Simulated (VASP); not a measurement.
# Ag16S7 (a cell with a defect) in VASP: further runs

One crystal, Ag16S7 (a cell with a defect), is run at these levels: PBE; tasks: single point.

Everything below comes from runs of VASP 6.6.1. Logs are shortened: lines on timing, memory, paths and dates and some standing lists are left out, and cuts for length are marked.

### 1 The structure

The cell holds a defect, 23 atoms: a = 8.268 Å, b = 5.811 Å, c = 8.052 Å, α = 90.00°, β = 93.82°, γ = 90.00°.

### 2 Single point, PBE

INCAR reads:

```
PREC = Accurate ; ENCUT = 520
EDIFF = 1E-6 ; ISMEAR = 1
SIGMA = 0.15 ; LREAL = Auto
LASPH = T ; NELM = 100
ALGO = Fast ; ISIF = 2
LWAVE = F ; LCHARG = F
GGA = PE ; NBANDS = 126
```

KPOINTS reads:

```
Automatic mesh
0
Gamma
  2 3 2
```

POSCAR reads:

```
Ag16S7
1.0
    8.2677762600      0.0000000000      0.0000000000
    0.0000000000      5.8107798500      0.0000000000
   -0.5362840900      0.0000000000      8.0339064900
Ag S
16 7
Direct
    0.3663015277      0.0944972988      0.3328983233
    0.3614279016      0.5712906160      0.2523812049
    0.2211561372      0.9796430336      0.6386287924
    0.0960699323      0.3777740779      0.7910857573
    0.0799210559      0.3331773101      0.4362322370
    0.1775688802      0.8787319657      0.0317327567
    0.3698078883      0.4314255685      0.5976121338
    0.3925655056      0.2247801558      0.9204874377
    0.8444240176      0.0268722967      0.2878546076
    0.8775983193      0.5503875698      0.1928801389
    0.5644946870      1.0208998023      0.6770325254
    0.6605387298      0.4973748919      0.7935820523
    0.6672481684      0.3830215664      0.4477600037
    0.5855701859      0.8346371959      0.0754456130
    0.9110963844      0.7076051935      0.5873436548
    0.8410559142      0.1159969948      0.9463009072
    0.1609852814      0.2994618700      0.1154356229
    0.0944512079      0.7917434697      0.3591369907
    0.3921786136      0.7191705946      0.8379122919
    0.5811022451     -0.2109720264      0.4016664874
    0.6371720325      0.2937486954      0.1256475914
    0.9162475292      0.7033002636      0.8984726184
    0.8566303480      0.1537069073      0.6284804293
```

Potentials or basis: VASP PAW PBE potentials, release 64 (Ag, S).

Launch:

```sh
$ cat potpaw_PBE.64/Ag/POTCAR potpaw_PBE.64/S/POTCAR > POTCAR
$ mpirun -np 1 vasp_std > vasp.out
```

OUTCAR:

```text
PREC = Accurate
   ENCUT = 520
   EDIFF = 1E-6
   ISMEAR = 1
   LREAL = Auto
   LASPH = T
   NELM = 100
   ISIF = 2
   GGA = PE

 ion  position               nearest neighbor table
   1  0.366  0.094  0.333-  20 2.55  17 2.64   2 2.85  18 2.87   3 2.89   7 2.89   5 2.91   6 3.06
                            13 3.09  21 3.10   2 3.11  11 3.15  14 3.22   8 3.43
   2  0.361  0.571  0.252-  20 2.46  17 2.49  18 2.74   1 2.85  14 2.86   6 2.88   7 2.89  21 3.02
                            13 3.09   1 3.11   5 3.16   8 3.37
   3  0.221  0.980  0.639-  19 2.56  18 2.65   5 2.83  11 2.85   4 2.85   1 2.89   7 2.93   8 2.96
                            15 3.02  23 3.17   6 3.26   7 3.44
   4  0.096  0.378  0.791-  22 2.59  23 2.64  17 2.67   8 2.75   3 2.85   7 2.85   5 2.86  15 2.89
                            16 2.94  19 3.15   6 3.53   6 3.54
   5  0.080  0.333  0.436-  23 2.70   7 2.71  17 2.72  18 2.74  10 2.79   3 2.83   9 2.84   4 2.86
                            15 2.90   1 2.91   2 3.16  13 3.43
   6  0.178  0.879  0.032-  17 2.54  22 2.56  19 2.61  18 2.81   8 2.87   2 2.88   1 3.06  16 3.14
                             3 3.26  14 3.38  10 3.45   4 3.53   4 3.54
   7  0.370  0.431  0.598-  19 2.55   5 2.71  12 2.81  13 2.82   4 2.85   8 2.86   2 2.89   1 2.89
                            11 2.92   3 2.93  20 3.20   3 3.44
   8  0.393  0.225  0.920-  21 2.56  17 2.59   4 2.75  11 2.76   7 2.86   6 2.87  19 2.95   3 2.96
                            12 2.96  14 3.00  19 3.01   2 3.37   1 3.43
   9  0.844  0.027  0.288-  18 2.51  21 2.60  20 2.78  16 2.80  23 2.84   5 2.84  14 2.87  13 2.89
                            10 2.89  15 3.06  10 3.15
  10  0.878  0.550  0.193-  21 2.51  22 2.57  18 2.58   5 2.79  17 2.86   9 2.89  13 2.94  14 3.02
[... 17 lines left out ...]
  19  0.392  0.719  0.838-  14 2.50   7 2.55   3 2.56   6 2.61  12 2.61  11 2.65   8 2.95   8 3.01
                             4 3.15
  20  0.581  0.789  0.402-   2 2.46  13 2.49   1 2.55  11 2.61  14 2.64   9 2.78  15 3.06   7 3.20

  21  0.637  0.294  0.126-  16 2.51  10 2.51   8 2.56   9 2.60  13 2.64  14 2.73  12 2.94   2 3.02
                             1 3.10  14 3.19
  22  0.916  0.703  0.898-  15 2.50  16 2.51  12 2.53   6 2.56  10 2.57   4 2.59
  23  0.857  0.154  0.628-  13 2.46  16 2.58  11 2.59   4 2.64  15 2.66   5 2.70   9 2.84  12 2.94
                             3 3.17

  LATTYP: Found a simple monoclinic cell.
 ALAT       =     8.0517857718
 B/A-ratio  =     0.7216759132
 C/A-ratio  =     1.0268251658
 COS(beta)  =    -0.0666043664

  Lattice vectors:

 A1 = (  -0.5362840900,   0.0000000000,   8.0339064900)
 A2 = (   0.0000000000,  -5.8107798500,   0.0000000000)
 A3 = (   8.2677762600,   0.0000000000,   0.0000000000)

Analysis of symmetry for initial positions (statically):
[... 163 lines left out ...]
   EMIN   =  10.00;   EMAX   =-10.00  energy-range for DOS
   EFERMI =   0.00;   METHOD = LEGACY
   ISMEAR =     1;   SIGMA  =   0.15  broadening in eV -4-tet -1-fermi 0-gaus
   EFERMI_NEDOS =   21; number of points for ismear=-14 and -15
   IALGO  =     68    algorithm
   IMIX   =      4    mixing-type and parameters
     AMIX     =   0.40;   BMIX     =  1.00
     AMIX_MAG =   1.60;   BMIX_MAG =  1.00
  volume/ion in A,a.u.               =      16.78       113.24
  Fermi-wavevector in a.u.,A,eV,Ry     =   1.353247  2.557266 24.916037  1.831277
  Thomas-Fermi vector in A             =   2.480518
   LORBIT       =      0    0 simple, 1 ext, 2 COOP (PROOUT), +10 PAW based schemes
   GGA     = PE    functional components
   LHFCALC =     F    Hartree Fock is set to
   AEXX    =    0.0000 exact exchange contribution
   IVDW    =     0    specifies the selected vdW correction
   LEPSILON=     F    determine dielectric tensor
   LRPA    =     F    only Hartree local field effects (RPA)
 non-spin polarized calculation
 RMM-DIIS sequential band-by-band and
 Methfessel and Paxton  Order N= 1 SIGMA  =   0.15
  energy-cutoff  :      520.00
  volume of cell :      385.97
 maximum number of plane-waves:     10416
 NGX is ok and might be reduce to    64
   NGX = 31   NGY = 21   NGZ = 29

 number of electron     218.0000005 magnetization

 Free energy of the ion-electron system (eV)
  ---------------------------------------------------
  ext. energy  EPLUGINS =         0.00000000
  ---------------------------------------------------
  free energy    TOTEN  =       -70.35441621 eV

  energy without entropy =      -70.36248422  energy(sigma->0) =      -70.35710554

 E-fermi :   8.2506     XC(G=0): -11.7503

 val. band max:        8.1416010649   @ k =   0.5000   0.3333  -0.0000
 cond. band min:       8.3574311207   @ k =   0.5000   0.0000  -0.0000
 fundamental gap:      0.2158300559
 Fermi energy:         8.2505881692

 k-point     1 :       0.0000    0.0000    0.0000
  band No.  band energies     occupation
      1      -5.8642      2.00000
      2      -5.2748      2.00000
      3      -5.2278      2.00000
      4      -5.2034      2.00000
      5      -5.1103      2.00000
      6      -4.9186      2.00000
[... 981 lines left out ...]
    120      11.7205      0.00000
    121      11.9598      0.00000
 [bands above 121 left out]

------------------------ aborting loop because EDIFF is reached ----------------------------------------

  FORCE on cell =-STRESS in cart. coord.  units (eV):
  Direction    XX          YY          ZZ          XY          YZ          ZX
  --------------------------------------------------------------------------------------
  -------------------------------------------------------------------------------------
  Total       24.9136758     25.4395834     24.5714285     -0.6031552     -0.1598845      0.4766974
  in kB      103.4185587    105.6016412    101.9978643     -2.5037428     -0.6636927      1.9788072
  external PRESSURE =     103.6726881 kB  Pullay stress =       0.0000000 kB

 VOLUME and BASIS-vectors are now :
 -----------------------------------------------------------------------------
  energy-cutoff  :      520.00
  volume of cell :      385.97
      direct lattice vectors                 reciprocal lattice vectors
     8.267776260  0.000000000  0.000000000     0.120951507  0.000000000  0.008073827
     0.000000000  5.810779850  0.000000000     0.000000000  0.172093940  0.000000000
    -0.536284090  0.000000000  8.033906490     0.000000000  0.000000000  0.124472447

 POSITION                                       TOTAL-FORCE (eV/Angst)
 -----------------------------------------------------------------------------------
      2.84997      0.54910      2.67447        -0.002952     -0.002640      0.003852
      2.85286      3.31964      2.02761         0.003504     -0.002499     -0.000344
      1.48598      5.69249      5.13068         0.004588      0.011865     -0.003504
      0.37004      2.19516      6.35551        -0.003757      0.003124      0.000030
      0.42683      1.93602      3.50465         0.012773     -0.001313      0.009229
      1.45108      5.10612      0.25494        -0.003404      0.000954     -0.004354
[... 15 lines left out ...]
      7.09349      4.08672      7.21825        -0.002247     -0.000247     -0.007718
      6.74538      0.89316      5.04915        -0.031690     -0.002128      0.001234
 -----------------------------------------------------------------------------------
    total drift:                               -0.010938     -0.003359      0.006302

  FREE ENERGIE OF THE ION-ELECTRON SYSTEM (eV)
  ---------------------------------------------------
  free  energy   TOTEN  =       -70.3544162077 eV

  energy  without entropy=      -70.3624842179  energy(sigma->0) =      -70.35710554
```

stdout:

```text
POSCAR found type information on POSCAR AgS
 POSCAR found :  2 types and      23 ions
 scaLAPACK will be used
 LDA part: xc-table for (Slater+PW92), standard interpolation
 POSCAR, INCAR and KPOINTS ok, starting setup
 FFT: planning ... GRIDC
 FFT: planning ... GRID_SOFT
 FFT: planning ... GRID
 WAVECAR not read
 entering main loop
```

Wall time 18 min (1 thread of Intel Xeon Platinum 8375C at 2.90GHz (Ice Lake), shared host); peak memory 0.56 GiB.

Results:

```
Free energy            : -70.3544 eV
Pressure               : 10.4 GPa
Largest force          : 0.032 eV/Å
Band gap on the k mesh : 0.22 eV, indirect (least direct gap 0.50 eV)
```

Forces on the atoms (eV/Å):
```
Ag  -0.003 -0.003  0.004
Ag   0.004 -0.002  0.000
Ag   0.005  0.012 -0.004
Ag  -0.004  0.003  0.000
Ag   0.013 -0.001  0.009
Ag  -0.003  0.001 -0.004
Ag  -0.010 -0.003  0.001
Ag  -0.016 -0.003 -0.007
Ag   0.005  0.003 -0.002
Ag   0.000  0.000  0.005
Ag  -0.007  0.007 -0.013
Ag  -0.003 -0.003  0.002
Ag   0.004 -0.007  0.000
Ag  -0.001 -0.002 -0.002
Ag   0.011  0.001  0.004
Ag   0.000  0.003  0.001
S    0.029  0.003  0.005
S   -0.030 -0.007 -0.009
S    0.024  0.002  0.014
S   -0.009  0.000 -0.007
S    0.025 -0.003  0.009
S   -0.002  0.000 -0.008
S   -0.032 -0.002  0.001
```

Levels at points of the mesh, in eV from the valence-band top:
| k point | band 107 | band 108 | band 109 | band 110 | band 111 | band 112 |
| --- | --- | --- | --- | --- | --- | --- |
| (0.00, 0.00, 0.00) | -0.84 | -0.65 | -0.23 | 0.53 | 1.09 | 1.23 |
| (0.50, 0.00, 0.00) | -0.80 | -0.52 | -0.28 | 0.22 | 1.24 | 1.51 |
| (0.00, 0.00, 0.50) | -0.76 | -0.62 | -0.34 | 0.30 | 0.97 | 1.32 |
| (0.50, 0.00, 0.50) | -1.07 | -0.67 | -0.34 | 0.27 | 0.65 | 1.59 |

A hybrid or GW would open this gap; PBE tends to underestimate it.

### 3 Single point, PBE

INCAR reads:

```
  ALGO = Fast
  EDIFF = 1E-6
  ENCUT = 520
  GGA = PE
  ISIF = 2
  ISMEAR = 1
  LASPH = T
  LCHARG = F
  LREAL = Auto
  LWAVE = F
  NBANDS = 126
  NELM = 100
  PREC = Accurate
  SIGMA = 0.15
```

KPOINTS reads:

```
k-points
0
Gamma
  2 3 2
```

POSCAR reads:

```
Ag16S7
1.0
    8.2677762600      0.0000000000      0.0000000000
    0.0000000000      5.8107798500      0.0000000000
   -0.5362840900      0.0000000000      8.0339064900
Ag S
16 7
Direct
    0.4365483863     -0.0180982592      0.3207933778
    0.3405575938      0.5057753134      0.2053948477
    0.1566789254      0.9731420129      0.7099563590
    0.1236582299      0.4495078229      0.8054827384
    0.0929698145      0.2923623066      0.4118239370
    0.1565511941      0.8834289256      0.0505744000
    0.3358034388      0.6186980221      0.5522515112
    0.4149245804      0.1655531658      0.9235209557
    0.7813968654      0.0214281049      0.3587491345
    0.9045719733      0.6200844109      0.2077568369
    0.6362592599      0.9081608900      0.6651049532
    0.6389599322      0.4315391505      0.7459661134
    0.6313952946      0.5712487972      0.4005284358
    0.6094675817      0.7780360153      0.0777453659
    0.9215175305      0.6667946644      0.5618062652
    0.8230522844      0.1250050800      0.9657365330
    0.0852277333      0.2964027281      0.1004800094
    0.1456677525      0.8447811011      0.3695641720
    0.3637791785      0.7064301361      0.8742602380
    0.4202505672      0.2107696439      0.5976844523
    0.6082088862      0.2823954860      0.1610694625
    0.8401317113      0.7023392910      0.8829928515
    0.9069183499      0.2095964795      0.6384489297
```

Potentials or basis: VASP PAW PBE potentials, release 64 (Ag, S).

Launch:

```sh
$ cat potpaw_PBE.64/Ag/POTCAR potpaw_PBE.64/S/POTCAR > POTCAR
$ mpirun -np 1 vasp_std > vasp.out
```

Wall time 4.1 min (1 thread of Intel Xeon 6975P-C (Granite Rapids), shared host); peak memory 0.57 GiB.

The run converged. Its results:

```yaml
Free_energy: -70.3542 eV
Pressure: 10.4 GPa
Largest_force: 0.033 eV/Å
Band_gap_on_the_k_mesh: 0.21 eV, indirect (least direct gap 0.48 eV)
```

Forces in eV/Å, atoms in the order of the input:
```
Ag   0.008 -0.013  0.016
Ag  -0.007  0.009 -0.004
Ag   0.001  0.002  0.001
Ag  -0.003  0.002  0.002
Ag  -0.013 -0.002 -0.005
Ag   0.008 -0.006  0.007
Ag  -0.012  0.005 -0.009
Ag   0.001  0.003  0.003
Ag  -0.007 -0.016  0.007
Ag   0.009 -0.007 -0.001
Ag   0.006  0.002 -0.001
Ag   0.004 -0.003  0.000
Ag   0.007  0.000  0.002
Ag   0.007 -0.001  0.013
Ag  -0.011  0.004 -0.012
Ag   0.008 -0.001  0.001
S    0.006  0.014 -0.006
S    0.030 -0.005  0.005
S   -0.031  0.006 -0.011
S    0.004  0.008  0.000
S   -0.021 -0.003 -0.020
S   -0.022 -0.007 -0.004
S    0.027  0.011  0.016
```

Stress tensor (GPa, compression positive):
```
10.35 -0.25  0.20
-0.25 10.53 -0.07
 0.20 -0.07 10.21
```

Levels at points of the mesh, in eV from the valence-band top:
| k point | band 107 | band 108 | band 109 | band 110 | band 111 | band 112 |
| --- | --- | --- | --- | --- | --- | --- |
| (0.00, 0.00, 0.00) | -0.84 | -0.65 | -0.23 | 0.53 | 1.09 | 1.24 |
| (0.50, 0.00, 0.00) | -0.79 | -0.52 | -0.27 | 0.21 | 1.23 | 1.51 |
| (0.00, 0.00, 0.50) | -0.76 | -0.62 | -0.34 | 0.30 | 0.96 | 1.33 |
| (0.50, 0.00, 0.50) | -1.08 | -0.68 | -0.33 | 0.27 | 0.64 | 1.59 |

(Continued in part 2 of 3.)
